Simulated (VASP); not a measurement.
# RbLuO2 (R-3m) in VASP: notebook

The runs below take RbLuO2 through electric field gradients, with PBEsol.

Everything below comes from runs of VASP 6.6.1. Logs are shortened: lines on timing, memory, paths and dates and some standing lists are left out, and cuts for length are marked.

### 1 The cell of the first run

It takes space group R-3m (No. 166, trigonal). Conventional cell: a = 3.445 Å, b = 3.445 Å, c = 19.402 Å, α = 90.00°, β = 90.00°, γ = 120.00°. Rb (site symmetry -3m) has 6 O at 2.92 Å and 6 Rb at 3.44 Å and 6 Lu at 3.80 Å within 3.8 Å. Lu (site symmetry -3m) has 6 O at 2.27 Å within 3.0 Å. Within 3.0 Å of O (site symmetry 3m) lie 3 Lu at 2.27 Å and 3 Rb at 2.92 Å and 3 O at 2.96 Å.

### 2 Electric field gradients, PBEsol (16.62 Å³/atom)

The input, INCAR:

```
SYSTEM = RbLuO2
PREC = Accurate ; ENCUT = 520
EDIFF = 1E-8 ; ISMEAR = -1
SIGMA = 0.03 ; LREAL = .False.
LASPH = .True. ; NELM = 80
ALGO = Normal ; ISIF = 2
LWAVE = .False. ; LCHARG = .False.
GGA = PS ; LEFG = .True.
NBANDS = 31
```

The input, KPOINTS:

```
Automatic mesh
0
Gamma
  10 10 10
  0 0 0
```

The input, POSCAR:

```
RbLuO2
1.0
    1.7223717821      0.9944118120      6.4673308172
   -1.7223717821      0.9944118120      6.4673308172
    0.0000000000     -1.9888236241      6.4673308172
Rb Lu O
1 1 2
Direct
    0.0000000000      0.0000000000      0.0000000000
    0.5000000000      0.5000000000      0.5000000000
    0.2230000000      0.2230000000      0.2230000000
    0.7770000000      0.7770000000      0.7770000000
```

Potentials or basis: VASP PAW PBE potentials, release 64 (Rb_sv, Lu, O).

Command:

```
cat potpaw_PBE.64/Rb_sv/POTCAR potpaw_PBE.64/Lu/POTCAR potpaw_PBE.64/O/POTCAR > POTCAR
mpirun -np 1 vasp_std > vasp.out
```

OUTCAR:

```text
SYSTEM = RbLuO2
   PREC = Accurate
   ENCUT = 520
   EDIFF = 1E-8
   ISMEAR = -1
   LREAL = .False.
   LASPH = .True.
   NELM = 80
   ISIF = 2
   GGA = PS

 ion  position               nearest neighbor table
   1  0.000  0.000  0.000-   4 2.92   4 2.92   3 2.92   3 2.92   4 2.92   3 2.92   2 3.80   2 3.80
                             2 3.80   2 3.80   2 3.80   2 3.80
   2  0.500  0.500  0.500-   3 2.27   4 2.27   3 2.27   3 2.27   4 2.27   4 2.27   1 3.80   1 3.80
                             1 3.80   1 3.80   1 3.80   1 3.80
   3  0.223  0.223  0.223-   2 2.27   2 2.27   2 2.27   1 2.92   1 2.92   1 2.92
   4  0.777  0.777  0.777-   2 2.27   2 2.27   2 2.27   1 2.92   1 2.92   1 2.92

  LATTYP: Found a trigonal (rhomboedric) cell.
 ALAT       =     6.7662240065
 COS(alpha) =     0.8704041616

  Lattice vectors:

 A1 = (   1.7223717821,   0.9944118120,   6.4673308172)
 A2 = (  -1.7223717821,   0.9944118120,   6.4673308172)
 A3 = (   0.0000000000,  -1.9888236241,   6.4673308172)

Analysis of symmetry for initial positions (statically):
=====================================================================
 Subroutine PRICEL returns:
 Original cell was already a primitive cell.

 Routine SETGRP: Setting up the symmetry group for a
 trigonal (rhombohedral) supercell.

 Subroutine GETGRP returns: Found 12 space group operations
 (whereof 12 operations were pure point group operations)
 out of a pool of 12 trial point group operations.

The static configuration has the point symmetry D_3d.

Analysis of symmetry for dynamics (positions and initial velocities):
=====================================================================
 Subroutine PRICEL returns:
 Original cell was already a primitive cell.

 Routine SETGRP: Setting up the symmetry group for a
 trigonal (rhombohedral) supercell.

 Subroutine GETGRP returns: Found 12 space group operations
 (whereof 12 operations were pure point group operations)
 out of a pool of 12 trial point group operations.

The dynamic configuration has the point symmetry D_3d.

 Subroutine INISYM returns: Found 12 space group operations
 (whereof 12 operations are pure point group operations),
 and found     1 'primitive' translations

----------------------------------------------------------------------------------------

                                     Primitive cell

  volume of cell :      66.4614

  direct lattice vectors                    reciprocal lattice vectors
     1.722371782  0.994411812  6.467330817     0.290297371  0.167603265  0.051541098
    -1.722371782  0.994411812  6.467330817    -0.290297371  0.167603265  0.051541098
     0.000000000 -1.988823624  6.467330817     0.000000000 -0.335206530  0.051541098

  length of vectors
     6.766224007  6.766224007  6.766224007     0.339145843  0.339145843  0.339145843

  position of ions in fractional coordinates (direct lattice)
     0.000000000  0.000000000  0.000000000
     0.500000000  0.500000000  0.500000000
     0.223000000  0.223000000  0.223000000
     0.777000000  0.777000000  0.777000000

  ion indices of the primitive-cell ions
   primitive index   ion index
                 1           1
                 2           2
                 3           3
                 4           4

----------------------------------------------------------------------------------------

 KPOINTS: Automatic mesh

Automatic generation of k-mesh.
 Grid dimensions read from file:
 generate k-points for:   10   10   10

 Generating k-lattice:

  Cartesian coordinates                     Fractional coordinates (reciprocal lattice)
     0.029029737  0.016760327  0.005154110     0.100000000  0.000000000  0.000000000
    -0.029029737  0.016760327  0.005154110     0.000000000  0.100000000  0.000000000
     0.000000000 -0.033520653  0.005154110     0.000000000  0.000000000  0.100000000

  Length of vectors
     0.033914584  0.033914584  0.033914584

  Shift w.r.t. Gamma in fractional coordinates (k-lattice)
[... 41 lines left out ...]
   NGXF,Y,Z  is equivalent  to a cutoff of  24.57, 24.57, 24.57 a.u.
 SYSTEM =  RbLuO2
   PREC   = accura    normal or accurate (medium, high low for compatibility)
   ISTART =      0    job   : 0-new  1-cont  2-samecut
   ICHARG =      2    charge: 1-file 2-atom 10-const
   ISPIN  =      1    spin polarized calculation?
   LNONCOLLINEAR =      F non collinear calculations
   LSORBIT =      F    spin-orbit coupling
   LASPH  =      T    aspherical Exc in radial PAW
   ENCUT  =  520.0 eV  38.22 Ry    6.18 a.u.  12.58 12.58 12.58*2*pi/ulx,y,z
   NELM   =     80;   NELMIN=  2; NELMDL= -5     # of ELM steps
   EDIFF  = 0.1E-07   stopping-criterion for ELM
   LREAL  =      F    real-space projection
   EDIFFG = 0.1E-06   stopping-criterion for IOM
   NSW    =      0    number of steps for IOM
   IBRION =     -1    ionic relax: 0-MD 1-quasi-New 2-CG
   NFREE  =      0    steps in history (QN), initial steepest desc. (CG)
   ISIF   =      2    stress and relaxation
   ISYM   =      2    0-nonsym 1-usesym 2-fastsym
   POTIM  = 0.5000    time-step for ionic-motion
   TEBEG  =    0.0;   TEEND  =   0.0 temperature during run
   PSTRESS=    0.0 pullay stress
   NELECT =      46.0000    total number of electrons
   NUPDOWN=      -1.0000    fix difference up-down
   EMIN   =  10.00;   EMAX   =-10.00  energy-range for DOS
   EFERMI =   0.00;   METHOD = LEGACY
   ISMEAR =    -1;   SIGMA  =   0.03  broadening in eV -4-tet -1-fermi 0-gaus
   EFERMI_NEDOS =   21; number of points for ismear=-14 and -15
   IALGO  =     38    algorithm
   IMIX   =      4    mixing-type and parameters
     AMIX     =   0.40;   BMIX     =  1.00
     AMIX_MAG =   1.60;   BMIX_MAG =  1.00
  volume/ion in A,a.u.               =      16.62       112.13
  Fermi-wavevector in a.u.,A,eV,Ry     =   1.448119  2.736548 28.532082  2.097049
  Thomas-Fermi vector in A             =   2.565996
   LORBIT       =      0    0 simple, 1 ext, 2 COOP (PROOUT), +10 PAW based schemes
   GGA     = PS    functional components
   LHFCALC =     F    Hartree Fock is set to
   AEXX    =    0.0000 exact exchange contribution
   IVDW    =     0    specifies the selected vdW correction
   LEPSILON=     F    determine dielectric tensor
   LRPA    =     F    only Hartree local field effects (RPA)
 non-spin polarized calculation
  energy-cutoff  :      520.00
  volume of cell :       66.46
 maximum number of plane-waves:      1821
   NGX = 25   NGY = 25   NGZ = 25

 number of electron      46.0000004 magnetization

 Free energy of the ion-electron system (eV)
  ---------------------------------------------------
  ext. energy  EPLUGINS =         0.00000000
  ---------------------------------------------------
  free energy    TOTEN  =       -27.31854541 eV

  energy without entropy =      -27.31854541  energy(sigma->0) =      -27.31854541

 E-fermi :   1.8710     XC(G=0): -10.6399

 val. band max:        1.2338088523   @ k =   0.0000   0.0000   0.0000
 cond. band min:       4.3398963487   @ k =   0.0000   0.0000   0.0000
 fundamental gap:      3.1060874964
 Fermi energy:         1.8709949678

 k-point     1 :       0.0000    0.0000    0.0000
  band No.  band energies     occupation
      1     -52.0310      2.00000
      2     -24.9112      2.00000
      3     -23.1021      2.00000
      4     -22.5449      2.00000
      5     -22.5449      2.00000
      6     -14.9535      2.00000
[... 805 lines left out ...]
     30      10.0096      0.00000
     31      11.4279      0.00000

 [... further k-points ...]

------------------------ aborting loop because EDIFF is reached ----------------------------------------

  FORCE on cell =-STRESS in cart. coord.  units (eV):
  Direction    XX          YY          ZZ          XY          YZ          ZX
  --------------------------------------------------------------------------------------
  -------------------------------------------------------------------------------------
  Total       -1.3232296     -1.3232296     -0.4331045     -0.0000000      0.0000000      0.0000000
  in kB      -31.8989433    -31.8989433    -10.4407990     -0.0000000      0.0000000      0.0000000
  external PRESSURE =     -24.7462285 kB  Pullay stress =       0.0000000 kB

 VOLUME and BASIS-vectors are now :
 -----------------------------------------------------------------------------
  energy-cutoff  :      520.00
  volume of cell :       66.46
      direct lattice vectors                 reciprocal lattice vectors
     1.722371782  0.994411812  6.467330817     0.290297371  0.167603265  0.051541098
    -1.722371782  0.994411812  6.467330817    -0.290297371  0.167603265  0.051541098
     0.000000000 -1.988823624  6.467330817     0.000000000 -0.335206530  0.051541098

 POSITION                                       TOTAL-FORCE (eV/Angst)
 -----------------------------------------------------------------------------------
      0.00000      0.00000      0.00000         0.000000      0.000000      0.000000
      0.00000     -0.00000      9.70100         0.000000     -0.000000      0.000000
      0.00000     -0.00000      4.32664         0.000000     -0.000000      0.305900
      0.00000     -0.00000     15.07535         0.000000      0.000000     -0.305900
 -----------------------------------------------------------------------------------
    total drift:                                0.000000      0.000000      0.000000

  FREE ENERGIE OF THE ION-ELECTRON SYSTEM (eV)
  ---------------------------------------------------
  free  energy   TOTEN  =       -27.3185454111 eV

  energy  without entropy=      -27.3185454111  energy(sigma->0) =      -27.31854541

 Electric field gradients (V/A^2)
---------------------------------------------------------------------
 ion       V_xx      V_yy      V_zz      V_xy      V_xz      V_yz
---------------------------------------------------------------------
   1      53.720    53.720  -107.441    -0.000    -0.000     0.000
   2    -105.649  -105.649   211.299     0.000     0.000     0.000
   3       0.881     0.881    -1.762    -0.000    -0.000     0.000
   4       0.881     0.881    -1.762     0.000     0.000     0.000
---------------------------------------------------------------------

 Electric field gradients after diagonalization (V/A^2)
 (convention: |V_zz| > |V_xx| > |V_yy|)
----------------------------------------------------------------------
 ion       V_xx      V_yy      V_zz     asymmetry (V_yy - V_xx)/ V_zz
----------------------------------------------------------------------
   1      53.720    53.720  -107.441       0.000
   2    -105.649  -105.649   211.299       0.000
   3       0.881     0.881    -1.762       0.000
   4       0.881     0.881    -1.762       0.000
----------------------------------------------------------------------

           NMR quadrupolar parameters

 Cq : quadrupolar parameter    Cq=e*Q*V_zz/h
 eta: asymmetry parameters     (V_yy - V_xx)/ V_zz
 Q  : nuclear electric quadrupole moment in mb (millibarn)
----------------------------------------------------------------------
 ion       Cq(MHz)       eta       Q (mb)
----------------------------------------------------------------------
   1      -0.260       0.000       1.000
   2       0.511       0.000       1.000
   3      -0.004       0.000       1.000
   4      -0.004       0.000       1.000
----------------------------------------------------------------------
```

Run time: 20 min. Hardware: 1 thread of Intel Xeon Platinum 8375C at 2.90GHz (Ice Lake), shared host; peak memory 0.52 GiB.

What came out:

| Quantity | Value |
| --- | --- |
| Free energy | -27.3185 eV |
| Pressure | -2.5 GPa |
| Largest force | 0.306 eV/Å |
| Band gap on the k mesh | 3.11 eV |
| Largest electric field gradient by atom | Rb -107.4; Lu +211.3; O -1.8 V/Å² |

Forces on the atoms (eV/Å):
```
Rb   0.000  0.000  0.000
Lu   0.000  0.000  0.000
O    0.000  0.000  0.306
O    0.000  0.000 -0.306
```

Stress tensor (GPa, compression positive):
```
-3.19  0.00  0.00
 0.00 -3.19  0.00
 0.00  0.00 -1.04
```

Electric field gradients, principal values (V/Å²):
| atom | least | middle | greatest (by size) |
| --- | --- | --- | --- |
| 1 Rb | 53.720 | 53.720 | -107.441 |
| 2 Lu | -105.649 | -105.649 | 211.299 |
| 3 O | 0.881 | 0.881 | -1.762 |
| 4 O | 0.881 | 0.881 | -1.762 |

Caveat: without QUAD_EFG the Cq values of the log hold for a quadrupole moment of 1 mb, not for the nuclei; the PAW data sets were made with another functional, which shifts forces and pressure a little; spin-orbit coupling is left out, which moves the levels of the heavy elements.

[end of part 1 of 3]
